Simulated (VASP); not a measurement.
# BW2 (I4/mcm) in VASP: notebook, part 2 of 3

VASP 6.6.1.

## Step 3: Single point, r2SCAN (biaxial strain in the a-b plane: -2.0 %, then relaxed in part)

The input, POSCAR:

```
BW2
1.0
    5.4483189021      0.0000000000      0.0000000000
    0.0000000000      5.4483189021      0.0000000000
    0.0000000000      0.0000000000      4.8513466899
B W
4 8
Direct
    0.0000000000      0.0000000000      0.2500000000
    0.0000000000      0.0000000000      0.7500000000
    0.5000000000      0.5000000000      0.7500000000
    0.5000000000      0.5000000000      0.2500000000
    0.1705453978      0.6705453978      0.0000000000
    0.3294546022      0.1705453978      0.0000000000
    0.3294546022      0.8294546022      0.5000000000
    0.1705453978      0.3294546022      0.5000000000
    0.6705453978      0.1705453978      0.5000000000
    0.8294546022      0.6705453978      0.5000000000
    0.8294546022      0.3294546022      0.0000000000
    0.6705453978      0.8294546022      0.0000000000
```

The input, INCAR.step1:

```
PREC = Accurate
ENCUT = 520
ISMEAR = 0
SIGMA = 0.1
LREAL = False
LASPH = True
NELM = 100
NBANDS = 74
GGA = PE
ALGO = Normal
EDIFF = 1E-4
LWAVE = True
LCHARG = False
```

The input, INCAR.step2:

```
PREC = Accurate
ENCUT = 520
EDIFF = 1E-7
ISMEAR = 0
SIGMA = 0.1
LREAL = False
LASPH = True
NELM = 100
ALGO = Normal
ISIF = 2
LWAVE = False
LCHARG = False
METAGGA = R2SCAN
LMIXTAU = True
NBANDS = 74
ISTART = 1
```

The input, KPOINTS:

```
Automatic mesh
0
Gamma
  6 6 8
```

Potentials or basis: VASP PAW PBE potentials, release 64 (B, W_sv).

Started as:

```bash
> cat potpaw_PBE.64/B/POTCAR potpaw_PBE.64/W_sv/POTCAR > POTCAR
> cp INCAR.step1 INCAR
> mpirun -np 1 vasp_std > vasp.out
> cp INCAR.step2 INCAR
> mpirun -np 1 vasp_std > vasp.out
```

OUTCAR:

```text
PREC = Accurate
   ENCUT = 520
   EDIFF = 1E-7
   ISMEAR = 0
   LREAL = False
   LASPH = True
   NELM = 100
   ISIF = 2
   METAGGA = R2SCAN
   ISTART = 1

 ion  position               nearest neighbor table
   1  0.000  0.000  0.250-   5 2.36   6 2.36   7 2.36   8 2.36   9 2.36  10 2.36  11 2.36  12 2.36

   2  0.000  0.000  0.750-   5 2.36   6 2.36   7 2.36   8 2.36   9 2.36  10 2.36  11 2.36  12 2.36

   3  0.500  0.500  0.750-   5 2.36   6 2.36   7 2.36   8 2.36   9 2.36  10 2.36  11 2.36  12 2.36
[... 5 lines left out ...]
   6  0.329  0.171  0.000-   1 2.36   2 2.36   3 2.36   4 2.36  12 2.63   8 2.72   8 2.72   5 2.86
                            11 2.86   5 2.86  11 2.86   7 3.06   9 3.06   9 3.06   7 3.06
   7  0.329  0.829  0.500-   1 2.36   2 2.36   3 2.36   4 2.36   9 2.63   5 2.72   5 2.72  10 2.86
                             8 2.86   8 2.86  10 2.86   6 3.06  12 3.06  12 3.06   6 3.06
   8  0.171  0.329  0.500-   1 2.36   2 2.36   3 2.36   4 2.36  10 2.63   6 2.72   6 2.72   7 2.86
                             9 2.86   7 2.86   9 2.86   5 3.06  11 3.06  11 3.06   5 3.06
   9  0.671  0.171  0.500-   1 2.36   2 2.36   3 2.36   4 2.36   7 2.63  11 2.72  11 2.72   8 2.86
                            10 2.86  10 2.86   8 2.86   6 3.06  12 3.06  12 3.06   6 3.06
  10  0.829  0.671  0.500-   1 2.36   2 2.36   3 2.36   4 2.36   8 2.63  12 2.72  12 2.72   7 2.86
                             9 2.86   9 2.86   7 2.86  11 3.06  11 3.06   5 3.06   5 3.06
  11  0.829  0.329  0.000-   1 2.36   2 2.36   3 2.36   4 2.36   5 2.63   9 2.72   9 2.72  12 2.86
                             6 2.86  12 2.86   6 2.86  10 3.06  10 3.06   8 3.06   8 3.06
  12  0.671  0.829  0.000-   1 2.36   2 2.36   3 2.36   4 2.36   6 2.63  10 2.72  10 2.72  11 2.86
                             5 2.86  11 2.86   5 2.86   9 3.06   7 3.06   9 3.06   7 3.06

  LATTYP: Found a simple tetragonal cell.
 ALAT       =     5.4483189021
 C/A-ratio  =     0.8904300165

  Lattice vectors:

 A1 = (   5.4483189021,   0.0000000000,   0.0000000000)
 A2 = (   0.0000000000,   5.4483189021,   0.0000000000)
 A3 = (   0.0000000000,   0.0000000000,   4.8513466899)

Analysis of symmetry for initial positions (statically):
=====================================================================
 Subroutine PRICEL returns following result:

  LATTYP: Found a body centered tetragonal cell.
[... 193 lines left out ...]

 Free energy of the ion-electron system (eV)
  ---------------------------------------------------
  ext. energy  EPLUGINS =         0.00000000
  ---------------------------------------------------
  free energy    TOTEN  =      -443.05804850 eV

  energy without entropy =     -443.03880845  energy(sigma->0) =     -443.04842847

 E-fermi :  11.7400     XC(G=0): -15.0940

 val. band max:       11.7190782569   @ k =   0.3333   0.1667   0.2500
 cond. band min:      11.7403997509   @ k =   0.0000   0.0000   0.5000
 fundamental gap:      0.0213214940
 Fermi energy:        11.7399781730

 k-point     1 :       0.0000    0.0000    0.0000
  band No.  band energies     occupation
      1     -64.4115      2.00000
      2     -64.3037      2.00000
      3     -64.3003      2.00000
      4     -64.3003      2.00000
      5     -64.2980      2.00000
      6     -64.2565      2.00000
[... 1837 lines left out ...]
     73      14.9411      0.00000
     74      14.9431      0.00000

 [... further k-points ...]

------------------------ aborting loop because EDIFF is reached ----------------------------------------

  FORCE on cell =-STRESS in cart. coord.  units (eV):
  Direction    XX          YY          ZZ          XY          YZ          ZX
  --------------------------------------------------------------------------------------
  -------------------------------------------------------------------------------------
  Total       12.0021063     12.0021063      1.0004869      0.0000000     -0.0000000      0.0000000
  in kB      133.5305693    133.5305693     11.1310115      0.0000000     -0.0000000      0.0000000
  external PRESSURE =      92.7307167 kB  Pullay stress =       0.0000000 kB

 VOLUME and BASIS-vectors are now :
 -----------------------------------------------------------------------------
  energy-cutoff  :      520.00
  volume of cell :      144.01
      direct lattice vectors                 reciprocal lattice vectors
     5.448318902  0.000000000  0.000000000     0.183542854  0.000000000  0.000000000
     0.000000000  5.448318902  0.000000000     0.000000000  0.183542854  0.000000000
     0.000000000  0.000000000  4.851346690     0.000000000  0.000000000  0.206128332

 POSITION                                       TOTAL-FORCE (eV/Angst)
 -----------------------------------------------------------------------------------
      0.00000      0.00000      1.21284        -0.000000     -0.000000     -0.000000
      0.00000      0.00000      3.63851        -0.000000     -0.000000     -0.000000
      2.72416      2.72416      3.63851        -0.000000     -0.000000     -0.000000
      2.72416      2.72416      1.21284        -0.000000     -0.000000      0.000000
      0.92919      3.65335      0.00000         0.007724      0.007724      0.000000
      1.79497      0.92919      0.00000        -0.007724      0.007724      0.000000
      1.79497      4.51913      2.42567        -0.007724     -0.007724      0.000000
      0.92919      1.79497      2.42567         0.007724     -0.007724     -0.000000
      3.65335      0.92919      2.42567         0.007724      0.007724     -0.000000
      4.51913      3.65335      2.42567        -0.007724      0.007724      0.000000
      4.51913      1.79497      0.00000        -0.007724     -0.007724      0.000000
      3.65335      4.51913      0.00000         0.007724     -0.007724     -0.000000
 -----------------------------------------------------------------------------------
    total drift:                                0.000000      0.000000      0.000000

  FREE ENERGIE OF THE ION-ELECTRON SYSTEM (eV)
  ---------------------------------------------------
  free  energy   TOTEN  =      -443.0580484972 eV

  energy  without entropy=     -443.0388084488  energy(sigma->0) =     -443.04842847
```

OSZICAR.step1:

```text
N       E                     dE             d eps       ncg     rms          rms(c)
DAV:   1     0.172920159563E+04    0.17292E+04   -0.69787E+04  7408   0.196E+03
DAV:   2    -0.234171405096E+01   -0.17315E+04   -0.16901E+04  7400   0.636E+02
DAV:   3    -0.137552321254E+03   -0.13521E+03   -0.12836E+03  8512   0.159E+02
DAV:   4    -0.143752749991E+03   -0.62004E+01   -0.59206E+01  8872   0.286E+01
DAV:   5    -0.143912438604E+03   -0.15969E+00   -0.15841E+00  8840   0.437E+00    0.740E+01
DAV:   6    -0.133992327724E+03    0.99201E+01   -0.45495E+01  8862   0.237E+01    0.269E+01
DAV:   7    -0.133361803572E+03    0.63052E+00   -0.35616E+00  8862   0.759E+00    0.617E+00
DAV:   8    -0.133275098100E+03    0.86705E-01   -0.20032E-01  8540   0.186E+00    0.879E-01
DAV:   9    -0.133265785182E+03    0.93129E-02   -0.25227E-02  9174   0.805E-01    0.207E-01
DAV:  10    -0.133265635226E+03    0.14996E-03   -0.21010E-03  8580   0.266E-01    0.103E-01
DAV:  11    -0.133265645547E+03   -0.10321E-04   -0.16910E-04  5660   0.821E-02
   1 F= -.13326565E+03 E0= -.13325274E+03  d E =-.258090E-01
```

Wall time 26 min (1 thread of Oxide Virtual Turin-like, shared host); peak memory 0.47 GiB.

What came out:

| Property | Result |
| --- | --- |
| Free energy | -443.0580 eV |
| Pressure | 9.3 GPa |
| Largest force | 0.011 eV/Å |
| Band gap on the k mesh | zero (bands 62 and 63 overlap by 0.83 eV) |

Forces in eV/Å, atoms in the order of the input:
```
B    0.000  0.000  0.000
B    0.000  0.000  0.000
B    0.000  0.000  0.000
B    0.000  0.000  0.000
W    0.008  0.008  0.000
W   -0.008  0.008  0.000
W   -0.008 -0.008  0.000
W    0.008 -0.008  0.000
W    0.008  0.008  0.000
W   -0.008  0.008  0.000
W   -0.008 -0.008  0.000
W    0.008 -0.008  0.000
```

Stress tensor (GPa, compression positive):
```
13.35  0.00  0.00
 0.00 13.35  0.00
 0.00  0.00  1.11
```

Caveat: the cell differs from its parent crystal (biaxial strain in the a-b plane: -2.0 %, then relaxed in part); the cell stands under pressure; the PAW data sets were made with another functional, which shifts forces and pressure a little; spin-orbit coupling is left out, which moves the levels of the heavy elements.

## Step 4: Single point, r2SCAN (uniaxial strain along c: -2.0 %, then relaxed in part)

The input, POSCAR:

```
BW2
1.0
    5.5960378876      0.0000000000      0.0000000000
    0.0000000000      5.5960378876      0.0000000000
    0.0000000000      0.0000000000      4.6657451914
B W
4 8
Direct
    0.0000000000      0.0000000000      0.2500000000
    0.0000000000      0.0000000000      0.7500000000
    0.5000000000      0.5000000000      0.7500000000
    0.5000000000      0.5000000000      0.2500000000
    0.1695786631      0.6695786631      0.0000000000
    0.3304213369      0.1695786631      0.0000000000
    0.3304213369      0.8304213369      0.5000000000
    0.1695786631      0.3304213369      0.5000000000
    0.6695786631      0.1695786631      0.5000000000
    0.8304213369      0.6695786631      0.5000000000
    0.8304213369      0.3304213369      0.0000000000
    0.6695786631      0.8304213369      0.0000000000
```

The input, INCAR.step1:

```
SYSTEM = BW2
  ALGO = Normal
  EDIFF = 1E-4
  ENCUT = 520
  GGA = PE
  ISMEAR = 0
  LASPH = .TRUE.
  LCHARG = .FALSE.
  LREAL = .FALSE.
  LWAVE = .TRUE.
  NBANDS = 74
  NELM = 60
  PREC = Accurate
  SIGMA = 0.1
```

The input, INCAR.step2:

```
SYSTEM = BW2
  ALGO = Normal
  EDIFF = 1E-6
  ENCUT = 520
  ISIF = 2
  ISMEAR = 0
  ISTART = 1
  LASPH = .TRUE.
  LCHARG = .TRUE.
  LELF = .TRUE.
  LMIXTAU = .TRUE.
  LREAL = .FALSE.
  LVHAR = .TRUE.
  LWAVE = .FALSE.
  METAGGA = R2SCAN
  NBANDS = 74
  NELM = 60
  PREC = Accurate
  SIGMA = 0.1
```

The input, KPOINTS:

```
k-points
0
G
  6 6 8
  0 0 0
```

Started as:

```bash
> cat potpaw_PBE.64/B/POTCAR potpaw_PBE.64/W_sv/POTCAR > POTCAR
> cp INCAR.step1 INCAR
> mpirun -np 1 vasp_std > vasp.out
> cp INCAR.step2 INCAR
> mpirun -np 1 vasp_std > vasp.out
```

Wall time 62 min (1 thread of Oxide Virtual Turin-like, shared host); peak memory 0.47 GiB.

The run converged. Its results:

* Free energy: -443.2058 eV
* Pressure: 3.9 GPa
* Band gap on the k mesh: zero (bands 62 and 63 overlap by 1.12 eV)

Stress tensor (GPa, compression positive):
```
1.08 0.00 0.00
0.00 1.08 0.00
0.00 0.00 9.49
```

Levels at points of the mesh, in eV from the Fermi level:
```
           k point  band 58  band 59  band 60  band 61  band 62  band 63  band 64  band 65  band 66  band 67
(0.00, 0.00, 0.00)    -2.02    -1.35    -1.17    -1.15     0.07     0.18     0.18     0.22     0.69     0.69
(0.50, 0.00, 0.00)    -1.24    -0.95    -0.95    -0.29    -0.29     0.09     0.09     0.17     0.17     2.00
(0.50, 0.50, 0.00)    -1.15    -0.73    -0.73    -0.43    -0.43     0.32     0.32     0.33     0.33     0.86
(0.00, 0.00, 0.50)    -2.10    -1.63    -1.63    -0.21    -0.21    -0.21    -0.21     0.12     0.12     0.19
(0.50, 0.00, 0.50)    -1.94    -1.94    -1.94     0.34     0.34     0.34     0.34     2.08     2.08     2.08
(0.50, 0.50, 0.50)    -2.32    -2.32    -2.32     0.11     0.11     0.11     0.11     1.67     1.67     1.67
```

Caveat: the cell differs from its parent crystal (uniaxial strain along c: -2.0 %, then relaxed in part); the cell stands under pressure; the PAW data sets were made with another functional, which shifts forces and pressure a little; spin-orbit coupling is left out, which moves the levels of the heavy elements.

## Step 5: Single point, r2SCAN (biaxial strain in the a-b plane: -2.0 %)

The input, POSCAR:

```
BW2
1.0
    5.4483189021      0.0000000000      0.0000000000
    0.0000000000      5.4483189021      0.0000000000
    0.0000000000      0.0000000000      4.8180960576
B W
4 8
Direct
    0.0000000000      0.0000000000      0.2500000000
    0.0000000000      0.0000000000      0.7500000000
    0.5000000000      0.5000000000      0.7500000000
    0.5000000000      0.5000000000      0.2500000000
    0.1699374031      0.6699374031      0.0000000000
    0.3300625969      0.1699374031      0.0000000000
    0.3300625969      0.8300625969      0.5000000000
    0.1699374031      0.3300625969      0.5000000000
    0.6699374031      0.1699374031      0.5000000000
    0.8300625969      0.6699374031      0.5000000000
    0.8300625969      0.3300625969      0.0000000000
    0.6699374031      0.8300625969      0.0000000000
```

The input, INCAR.step1:

```
SYSTEM = BW2
PREC = Accurate
ENCUT = 520
ISMEAR = 0
SIGMA = 0.1
LREAL = .FALSE.
LASPH = .TRUE.
NELM = 100
NBANDS = 74
GGA = PE
ALGO = Normal
EDIFF = 1E-4
LWAVE = .TRUE.
LCHARG = .FALSE.
```

The input, INCAR.step2:

```
SYSTEM = BW2
PREC = Accurate
ENCUT = 520
EDIFF = 1E-7
ISMEAR = 0
SIGMA = 0.1
LREAL = .FALSE.
LASPH = .TRUE.
NELM = 100
ALGO = Normal
ISIF = 2
LWAVE = .FALSE.
LCHARG = .TRUE.
METAGGA = R2SCAN
LMIXTAU = .TRUE.
LELF = .TRUE.
LVHAR = .TRUE.
NBANDS = 74
ISTART = 1
```

The input, KPOINTS:

```
regular mesh
0
G
  6 6 8
  0 0 0
```

Started as:

```bash
> cat potpaw_PBE.64/B/POTCAR potpaw_PBE.64/W_sv/POTCAR > POTCAR
> cp INCAR.step1 INCAR
> mpirun -np 1 vasp_std > vasp.out
> cp INCAR.step2 INCAR
> mpirun -np 1 vasp_std > vasp.out
```

Wall time 28 min (1 thread of Oxide Virtual Turin-like, shared host); peak memory 0.46 GiB.

It converged, with:

| Quantity | Value |
| --- | --- |
| Free energy | -443.0359 eV |
| Pressure | 11.8 GPa |
| Largest force | 0.126 eV/Å |
| Band gap on the k mesh | zero (bands 62 and 63 overlap by 0.87 eV) |

Forces on the atoms (eV/Å):
```
B    0.000  0.000  0.000
B    0.000  0.000  0.000
B    0.000  0.000  0.000
B    0.000  0.000  0.000
W    0.089  0.089  0.000
W   -0.089  0.089  0.000
W   -0.089 -0.089  0.000
W    0.089 -0.089  0.000
W    0.089  0.089  0.000
W   -0.089  0.089  0.000
W   -0.089 -0.089  0.000
W    0.089 -0.089  0.000
```

Stress tensor (GPa, compression positive):
```
15.25  0.00  0.00
 0.00 15.25  0.00
 0.00  0.00  5.03
```

Levels at points of the mesh, in eV from the Fermi level:
| k point | band 58 | band 59 | band 60 | band 61 | band 62 | band 63 | band 64 | band 65 | band 66 | band 67 |
| --- | --- | --- | --- | --- | --- | --- | --- | --- | --- | --- |
| (0.00, 0.00, 0.00) | -1.97 | -1.96 | -1.20 | -1.14 | -0.16 | -0.16 | -0.16 | 0.48 | 1.01 | 1.19 |
| (0.50, 0.00, 0.00) | -1.25 | -1.12 | -1.12 | -0.47 | -0.47 | 0.15 | 0.15 | 0.34 | 0.34 | 1.45 |
| (0.50, 0.50, 0.00) | -1.50 | -0.84 | -0.84 | -0.31 | -0.31 | 0.40 | 0.40 | 0.44 | 0.44 | 0.50 |
| (0.00, 0.00, 0.50) | -1.88 | -1.64 | -1.64 | -0.05 | -0.05 | -0.05 | -0.05 | -0.03 | -0.03 | 0.34 |
| (0.50, 0.00, 0.50) | -1.94 | -1.94 | -1.94 | 0.29 | 0.29 | 0.29 | 0.29 | 2.11 | 2.11 | 2.11 |
| (0.50, 0.50, 0.50) | -2.20 | -2.20 | -2.20 | 0.12 | 0.12 | 0.12 | 0.12 | 1.54 | 1.54 | 1.54 |

Caveat: the cell differs from its parent crystal (biaxial strain in the a-b plane: -2.0 %); the cell stands under pressure; the PAW data sets were made with another functional, which shifts forces and pressure a little; spin-orbit coupling is left out, which moves the levels of the heavy elements.

(Continued in part 3 of 3.)
